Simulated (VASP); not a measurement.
# LaTe (Pm-3m) in VASP: further runs

The runs below take LaTe through single point, with PBEsol.

Program: VASP 6.6.1. These are calculated values, not measurements. Logs are shortened: lines on timing, memory, paths and dates and some standing lists are left out, and cuts for length are marked.

### 1 The cell of the first run

The structure is cubic, space group Pm-3m (No. 221). The conventional cell has a = 3.856 Å, b = 3.856 Å, c = 3.856 Å, α = 90.00°, β = 90.00°, γ = 90.00°. Within 4.4 Å of La (site symmetry m-3m) lie 8 Te at 3.34 Å and 6 La at 3.86 Å. Te (site symmetry m-3m) has 8 La at 3.34 Å and 6 Te at 3.86 Å within 4.4 Å.

### 2 Single point, PBEsol

Input file INCAR:

```
SYSTEM = LaTe
ALGO     = Normal         ! electronic algorithm
EDIFF    = 1E-6           ! SCF threshold, eV
ENCUT    = 520            ! plane-wave cutoff, eV
GGA      = PS             ! functional
ISIF     = 2              ! what is computed and relaxed
ISMEAR   = 0              ! smearing method
LASPH    = .True.         ! aspherical terms in the spheres
LCHARG   = .False.        ! write CHGCAR
LREAL    = .False.        ! projectors in reciprocal space
LWAVE    = .False.        ! write WAVECAR
NBANDS   = 16             ! bands
NELM     = 60             ! most SCF steps
PREC     = Accurate       ! precision mode
SIGMA    = 0.1            ! smearing width, eV
```

Input file KPOINTS:

```
k-points
0
Gamma
  7 7 7
  0 0 0
```

Input file POSCAR:

```
LaTe
1.0
    3.8557410458      0.0000000000      0.0000000000
    0.0000000000      3.8557410458      0.0000000000
    0.0000000000      0.0000000000      3.8557410458
La Te
1 1
Direct
    0.0000000000      0.0000000000      0.0000000000
    0.5000000000      0.5000000000      0.5000000000
```

Potentials or basis: VASP PAW PBE potentials, release 64 (La, Te).

Launch:

```console
$ cat potpaw_PBE.64/La/POTCAR potpaw_PBE.64/Te/POTCAR > POTCAR
$ mpirun -np 1 vasp_std > vasp.out
```

OUTCAR:

```text
SYSTEM = LaTe
   EDIFF = 1E-6
   ENCUT = 520
   GGA = PS
   ISIF = 2
   ISMEAR = 0
   LASPH = .True.
   LREAL = .False.
   NELM = 60
   PREC = Accurate

 ion  position               nearest neighbor table
   1  0.000  0.000  0.000-   2 3.34   2 3.34   2 3.34   2 3.34   2 3.34   2 3.34   2 3.34   2 3.34

   2  0.500  0.500  0.500-   1 3.34   1 3.34   1 3.34   1 3.34   1 3.34   1 3.34   1 3.34   1 3.34

  LATTYP: Found a simple cubic cell.
 ALAT       =     3.8557410458

  Lattice vectors:

 A1 = (   3.8557410458,   0.0000000000,   0.0000000000)
 A2 = (   0.0000000000,   3.8557410458,   0.0000000000)
 A3 = (   0.0000000000,   0.0000000000,   3.8557410458)

Analysis of symmetry for initial positions (statically):
=====================================================================
 Subroutine PRICEL returns:
 Original cell was already a primitive cell.

 Routine SETGRP: Setting up the symmetry group for a
 simple cubic supercell.

 Subroutine GETGRP returns: Found 48 space group operations
 (whereof 48 operations were pure point group operations)
 out of a pool of 48 trial point group operations.

The static configuration has the point symmetry O_h .

Analysis of symmetry for dynamics (positions and initial velocities):
=====================================================================
 Subroutine PRICEL returns:
 Original cell was already a primitive cell.

 Routine SETGRP: Setting up the symmetry group for a
 simple cubic supercell.

 Subroutine GETGRP returns: Found 48 space group operations
 (whereof 48 operations were pure point group operations)
 out of a pool of 48 trial point group operations.

The dynamic configuration has the point symmetry O_h .

 Subroutine INISYM returns: Found 48 space group operations
 (whereof 48 operations are pure point group operations),
 and found     1 'primitive' translations

----------------------------------------------------------------------------------------

                                     Primitive cell

  volume of cell :      57.3223

  direct lattice vectors                    reciprocal lattice vectors
     3.855741046  0.000000000  0.000000000     0.259353517  0.000000000  0.000000000
     0.000000000  3.855741046  0.000000000     0.000000000  0.259353517  0.000000000
     0.000000000  0.000000000  3.855741046     0.000000000  0.000000000  0.259353517

  length of vectors
     3.855741046  3.855741046  3.855741046     0.259353517  0.259353517  0.259353517

[... 74 lines left out ...]
   NELM   =     60;   NELMIN=  2; NELMDL= -5     # of ELM steps
   EDIFF  = 0.1E-05   stopping-criterion for ELM
   LREAL  =      F    real-space projection
   EDIFFG = 0.1E-04   stopping-criterion for IOM
   NSW    =      0    number of steps for IOM
   IBRION =     -1    ionic relax: 0-MD 1-quasi-New 2-CG
   NFREE  =      0    steps in history (QN), initial steepest desc. (CG)
   ISIF   =      2    stress and relaxation
   ISYM   =      2    0-nonsym 1-usesym 2-fastsym
   POTIM  = 0.5000    time-step for ionic-motion
   TEBEG  =    0.0;   TEEND  =   0.0 temperature during run
   PSTRESS=    0.0 pullay stress
   NELECT =      17.0000    total number of electrons
   NUPDOWN=      -1.0000    fix difference up-down
   EMIN   =  10.00;   EMAX   =-10.00  energy-range for DOS
   EFERMI =   0.00;   METHOD = LEGACY
   ISMEAR =     0;   SIGMA  =   0.10  broadening in eV -4-tet -1-fermi 0-gaus
   EFERMI_NEDOS =   21; number of points for ismear=-14 and -15
   IALGO  =     38    algorithm
   IMIX   =      4    mixing-type and parameters
     AMIX     =   0.40;   BMIX     =  1.00
     AMIX_MAG =   1.60;   BMIX_MAG =  1.00
  volume/ion in A,a.u.               =      28.66       193.41
  Fermi-wavevector in a.u.,A,eV,Ry     =   1.091733  2.063077 16.216538  1.191882
  Thomas-Fermi vector in A             =   2.227985
   LORBIT       =      0    0 simple, 1 ext, 2 COOP (PROOUT), +10 PAW based schemes
   GGA     = PS    functional components
   LHFCALC =     F    Hartree Fock is set to
   AEXX    =    0.0000 exact exchange contribution
   IVDW    =     0    specifies the selected vdW correction
   LEPSILON=     F    determine dielectric tensor
   LRPA    =     F    only Hartree local field effects (RPA)
 non-spin polarized calculation
 Gauss-broadening in eV      SIGMA  =   0.10
  energy-cutoff  :      520.00
  volume of cell :       57.32
 maximum number of plane-waves:      1562
 NGX is ok and might be reduce to    30
   NGX = 15   NGY = 15   NGZ = 15

 number of electron      17.0000001 magnetization

 Free energy of the ion-electron system (eV)
  ---------------------------------------------------
  ext. energy  EPLUGINS =         0.00000000
  ---------------------------------------------------
  free energy    TOTEN  =       -11.88324670 eV

  energy without entropy =      -11.86835584  energy(sigma->0) =      -11.87580127

 E-fermi :   9.6251     XC(G=0): -10.4382

 val. band max:        9.5911840777   @ k =   0.2857   0.1429   0.1429
 cond. band min:       9.6589328655   @ k =   0.1429   0.1429   0.1429
 fundamental gap:      0.0677487878
 Fermi energy:         9.6251387162

 k-point     1 :       0.0000    0.0000    0.0000
  band No.  band energies     occupation
      1     -23.3715      2.00000
      2      -6.8683      2.00000
      3      -6.8683      2.00000
      4      -6.8683      2.00000
      5      -2.7642      2.00000
      6       8.2421      2.00000
[... 357 lines left out ...]
      3      -7.2917      2.00000
      4      -7.2917      2.00000
      5      -1.1475      2.00000
      6       4.6357      2.00000
[... 8 lines left out ...]
     15      11.6771      0.00000
     16      12.9542      0.00000

------------------------ aborting loop because EDIFF is reached ----------------------------------------

  FORCE on cell =-STRESS in cart. coord.  units (eV):
  Direction    XX          YY          ZZ          XY          YZ          ZX
  --------------------------------------------------------------------------------------
  -------------------------------------------------------------------------------------
  Total        0.3473443      0.3473443      0.3473443      0.0000000     -0.0000000      0.0000000
  in kB        9.7083880      9.7083880      9.7083880      0.0000000     -0.0000000      0.0000000
  external PRESSURE =       9.7083880 kB  Pullay stress =       0.0000000 kB

 VOLUME and BASIS-vectors are now :
 -----------------------------------------------------------------------------
  energy-cutoff  :      520.00
  volume of cell :       57.32
      direct lattice vectors                 reciprocal lattice vectors
     3.855741046  0.000000000  0.000000000     0.259353517  0.000000000  0.000000000
     0.000000000  3.855741046  0.000000000     0.000000000  0.259353517  0.000000000
     0.000000000  0.000000000  3.855741046     0.000000000  0.000000000  0.259353517

 POSITION                                       TOTAL-FORCE (eV/Angst)
 -----------------------------------------------------------------------------------
      0.00000      0.00000      0.00000         0.000000      0.000000      0.000000
      1.92787      1.92787      1.92787         0.000000      0.000000      0.000000
 -----------------------------------------------------------------------------------
    total drift:                               -0.000000     -0.000000     -0.000000

  FREE ENERGIE OF THE ION-ELECTRON SYSTEM (eV)
  ---------------------------------------------------
  free  energy   TOTEN  =       -11.8832466991 eV

  energy  without entropy=      -11.8683558418  energy(sigma->0) =      -11.87580127
```

It took 26 s on 1 thread of Intel Xeon 6975P-C, shared host; peak memory 0.19 GiB.

Results:

| Item | Value |
| --- | --- |
| Free energy | -11.8832 eV |
| Pressure | 1.0 GPa |

Levels at points of the mesh, in eV from the Fermi level:
```tsv
k point	band 7	band 8	band 9	band 10	band 11	band 12
(0.00, 0.00, 0.00)	-1.38	-1.38	-1.35	-1.35	1.71	1.71
```

Caveat: the PAW data sets were made with another functional, which shifts forces and pressure a little; spin-orbit coupling is left out, which moves the levels of the heavy elements.

### 3 Single point, PBEsol

This run uses another cell than the first one, of 29.58 Å³/atom, 1.032 times its volume.

Input file INCAR:

```
SYSTEM = LaTe
PREC = Accurate ; ENCUT = 520
EDIFF = 1E-6 ; ISMEAR = 0
SIGMA = 0.1 ; LREAL = .FALSE.
LASPH = .TRUE. ; NELM = 100
ALGO = Normal ; ISIF = 2
LWAVE = .FALSE. ; LCHARG = .FALSE.
GGA = PS ; NBANDS = 16
```

Input file KPOINTS:

```
Automatic mesh
0
G
  7 7 7
  0 0 0
```

Input file POSCAR:

```
LaTe
1.0
    3.8963307765      0.0000000000      0.0000000000
    0.0000000000      3.8963307765      0.0000000000
    0.0000000000      0.0000000000      3.8963307765
La Te
1 1
Direct
    0.0000000000      0.0000000000      0.0000000000
    0.5000000000      0.5000000000      0.5000000000
```

Potentials or basis: VASP PAW PBE potentials, release 64 (La, Te).

Launch:

```console
$ cat potpaw_PBE.64/La/POTCAR potpaw_PBE.64/Te/POTCAR > POTCAR
$ mpirun -np 1 vasp_std > vasp.out
```

Run time: 25 s. Hardware: 1 thread of Intel Xeon 6975P-C, shared host; peak memory 0.19 GiB.

Results (log left out):

- Free energy: -11.8826 eV
- Pressure: -1.1 GPa

Levels at points of the mesh, in eV from the Fermi level:
```csv
k point,band 5,band 6,band 7,band 8,band 9,band 10,band 11,band 12,band 13,band 14
"(0.00, 0.00, 0.00)",-12.30,-1.43,-1.43,-1.43,-1.28,-1.28,1.61,1.61,1.61,1.81
```

Caveat: the PAW data sets were made with another functional, which shifts forces and pressure a little; spin-orbit coupling is left out, which moves the levels of the heavy elements.

### 4 Single point, PBEsol

This run uses another cell than the first one, of 30.49 Å³/atom, 1.064 times its volume.

Input file INCAR:

```
PREC     = Accurate       # precision mode
ENCUT    = 520            # plane-wave cutoff, eV
EDIFF    = 1E-7           # SCF threshold, eV
ISMEAR   = 0              # smearing method
SIGMA    = 0.1            # smearing width, eV
LREAL    = False          # projectors in reciprocal space
LASPH    = True           # aspherical terms in the spheres
NELM     = 80             # most SCF steps
ALGO     = Normal         # electronic algorithm
ISIF     = 2              # what is computed and relaxed
LWAVE    = False          # write WAVECAR
LCHARG   = False          # write CHGCAR
GGA      = PS             # functional
NBANDS   = 16             # bands
```

Input file KPOINTS:

```
Automatic mesh
0
Gamma
  7 7 7
```

Input file POSCAR:

```
LaTe
1.0
    3.9360920000      0.0000000000      0.0000000000
    0.0000000000      3.9360920000      0.0000000000
    0.0000000000      0.0000000000      3.9360920000
La Te
1 1
Direct
    0.0000000000      0.0000000000      0.0000000000
    0.5000000000      0.5000000000      0.5000000000
```

Potentials or basis: VASP PAW PBE potentials, release 64 (La, Te).

Launch:

```console
$ cat potpaw_PBE.64/La/POTCAR potpaw_PBE.64/Te/POTCAR > POTCAR
$ mpirun -np 1 vasp_std > vasp.out
```

OUTCAR:

```text
PREC = Accurate
   ENCUT = 520
   EDIFF = 1E-7
   ISMEAR = 0
   LREAL = False
   LASPH = True
   NELM = 80
   ISIF = 2
   GGA = PS

 ion  position               nearest neighbor table
   1  0.000  0.000  0.000-   2 3.41   2 3.41   2 3.41   2 3.41   2 3.41   2 3.41   2 3.41   2 3.41

   2  0.500  0.500  0.500-   1 3.41   1 3.41   1 3.41   1 3.41   1 3.41   1 3.41   1 3.41   1 3.41

  LATTYP: Found a simple cubic cell.
 ALAT       =     3.9360920000

  Lattice vectors:

 A1 = (   3.9360920000,   0.0000000000,   0.0000000000)
 A2 = (   0.0000000000,   3.9360920000,   0.0000000000)
 A3 = (   0.0000000000,   0.0000000000,   3.9360920000)

Analysis of symmetry for initial positions (statically):
=====================================================================
 Subroutine PRICEL returns:
 Original cell was already a primitive cell.

 Routine SETGRP: Setting up the symmetry group for a
 simple cubic supercell.

 Subroutine GETGRP returns: Found 48 space group operations
 (whereof 48 operations were pure point group operations)
 out of a pool of 48 trial point group operations.

The static configuration has the point symmetry O_h .

Analysis of symmetry for dynamics (positions and initial velocities):
=====================================================================
 Subroutine PRICEL returns:
 Original cell was already a primitive cell.

 Routine SETGRP: Setting up the symmetry group for a
 simple cubic supercell.

 Subroutine GETGRP returns: Found 48 space group operations
 (whereof 48 operations were pure point group operations)
 out of a pool of 48 trial point group operations.

The dynamic configuration has the point symmetry O_h .

 Subroutine INISYM returns: Found 48 space group operations
 (whereof 48 operations are pure point group operations),
 and found     1 'primitive' translations

----------------------------------------------------------------------------------------

                                     Primitive cell
[... 106 lines left out ...]
     AMIX_MAG =   1.60;   BMIX_MAG =  1.00
  volume/ion in A,a.u.               =      30.49       205.76
  Fermi-wavevector in a.u.,A,eV,Ry     =   1.069447  2.020962 15.561210  1.143717
  Thomas-Fermi vector in A             =   2.205127
   LORBIT       =      0    0 simple, 1 ext, 2 COOP (PROOUT), +10 PAW based schemes
   GGA     = PS    functional components
   LHFCALC =     F    Hartree Fock is set to
   AEXX    =    0.0000 exact exchange contribution
   IVDW    =     0    specifies the selected vdW correction
   LEPSILON=     F    determine dielectric tensor
   LRPA    =     F    only Hartree local field effects (RPA)
 non-spin polarized calculation
 Gauss-broadening in eV      SIGMA  =   0.10
  energy-cutoff  :      520.00
  volume of cell :       60.98
 maximum number of plane-waves:      1659
 NGX is ok and might be reduce to    30
   NGX = 15   NGY = 15   NGZ = 15

 number of electron      17.0000000 magnetization

 Free energy of the ion-electron system (eV)
  ---------------------------------------------------
  ext. energy  EPLUGINS =         0.00000000
  ---------------------------------------------------
  free energy    TOTEN  =       -11.86046031 eV

  energy without entropy =      -11.84626461  energy(sigma->0) =      -11.85336246

 E-fermi :   8.9378     XC(G=0): -10.1637

 val. band max:        8.9206682844   @ k =   0.2857   0.1429   0.1429
 cond. band min:       8.9731078117   @ k =   0.1429   0.1429   0.1429
 fundamental gap:      0.0524395273
 Fermi energy:         8.9377507084

 k-point     1 :       0.0000    0.0000    0.0000
  band No.  band energies     occupation
      1     -24.2458      2.00000
      2      -7.7471      2.00000
      3      -7.7471      2.00000
      4      -7.7471      2.00000
      5      -3.2666      2.00000
      6       7.4731      2.00000
[... 357 lines left out ...]
      3      -8.0982      2.00000
      4      -8.0982      2.00000
      5      -1.8155      2.00000
      6       4.1891      2.00000
[... 8 lines left out ...]
     15      10.7198      0.00000
     16      11.9581      0.00000

------------------------ aborting loop because EDIFF is reached ----------------------------------------

  FORCE on cell =-STRESS in cart. coord.  units (eV):
  Direction    XX          YY          ZZ          XY          YZ          ZX
  --------------------------------------------------------------------------------------
  -------------------------------------------------------------------------------------
  Total       -1.0633841     -1.0633841     -1.0633841     -0.0000000      0.0000000      0.0000000
  in kB      -27.9386238    -27.9386238    -27.9386238     -0.0000000      0.0000000      0.0000000
  external PRESSURE =     -27.9386238 kB  Pullay stress =       0.0000000 kB

 VOLUME and BASIS-vectors are now :
 -----------------------------------------------------------------------------
  energy-cutoff  :      520.00
  volume of cell :       60.98
      direct lattice vectors                 reciprocal lattice vectors
     3.936092000  0.000000000  0.000000000     0.254059102  0.000000000  0.000000000
     0.000000000  3.936092000  0.000000000     0.000000000  0.254059102  0.000000000
     0.000000000  0.000000000  3.936092000     0.000000000  0.000000000  0.254059102

 POSITION                                       TOTAL-FORCE (eV/Angst)
 -----------------------------------------------------------------------------------
      0.00000      0.00000      0.00000         0.000000      0.000000      0.000000
      1.96805      1.96805      1.96805         0.000000      0.000000      0.000000
 -----------------------------------------------------------------------------------
    total drift:                                0.000000     -0.000000     -0.000000

  FREE ENERGIE OF THE ION-ELECTRON SYSTEM (eV)
  ---------------------------------------------------
  free  energy   TOTEN  =       -11.8604603053 eV

  energy  without entropy=      -11.8462646148  energy(sigma->0) =      -11.85336246
```

OSZICAR:

```text
N       E                     dE             d eps       ncg     rms          rms(c)
DAV:   1     0.130815942139E+03    0.13082E+03   -0.57412E+03   648   0.125E+03
DAV:   2     0.111348032321E+01   -0.12970E+03   -0.11808E+03   848   0.190E+02
DAV:   3    -0.111333390138E+02   -0.12247E+02   -0.11903E+02   856   0.901E+01
DAV:   4    -0.118648314605E+02   -0.73149E+00   -0.72511E+00  1144   0.166E+01
DAV:   5    -0.118874681337E+02   -0.22637E-01   -0.22285E-01   816   0.252E+00    0.371E+00
DAV:   6    -0.118669287055E+02    0.20539E-01   -0.33250E-02  1120   0.179E+00    0.222E+00
DAV:   7    -0.118580975226E+02    0.88312E-02   -0.21564E-02   904   0.115E+00    0.273E-01
DAV:   8    -0.118592731821E+02   -0.11757E-02   -0.51149E-03  1192   0.484E-01    0.165E-01
DAV:   9    -0.118603686376E+02   -0.10955E-02   -0.58381E-03   904   0.498E-01    0.519E-02
DAV:  10    -0.118603634573E+02    0.51803E-05   -0.59322E-04  1160   0.224E-01    0.411E-02
DAV:  11    -0.118604478438E+02   -0.84387E-04   -0.32450E-04   880   0.108E-01    0.227E-02
DAV:  12    -0.118604607108E+02   -0.12867E-04   -0.15111E-04  1208   0.698E-02    0.516E-03
DAV:  13    -0.118604601373E+02    0.57357E-06   -0.47777E-06  1040   0.153E-02    0.456E-03
DAV:  14    -0.118604602154E+02   -0.78094E-07   -0.33633E-06   808   0.125E-02    0.122E-03
DAV:  15    -0.118604603053E+02   -0.89922E-07   -0.77210E-07   792   0.675E-03
   1 F= -.11860460E+02 E0= -.11853362E+02  d E =-.141957E-01
```

Wall time 27 s (1 thread of Intel Xeon 6975P-C, shared host); peak memory 0.19 GiB.

Results:

```
Free energy : -11.8605 eV
Pressure    : -2.8 GPa
```

Caveat: the PAW data sets were made with another functional, which shifts forces and pressure a little; spin-orbit coupling is left out, which moves the levels of the heavy elements.

### 5 Overview

```tsv
cell	gap on the mesh (eV)	pressure (GPa)
a = 3.856 Å, 2 atoms	none	1.0
a = 3.896 Å, 2 atoms	none	-1.1
a = 3.936 Å, 2 atoms	none	-2.8
```

Alike in all rows: task single point; level PBEsol; potentials or basis VASP PAW PBE potentials, release 64 (La, Te); no spin polarisation; k mesh 7 × 7 × 7; cutoff (eV) 520; smearing gaussian 0.1 eV.

Caveats: the PAW data sets were made with another functional, which shifts forces and pressure a little; spin-orbit coupling is left out, which moves the levels of the heavy elements.

Absolute energies hang on the potentials; compare differences alone.
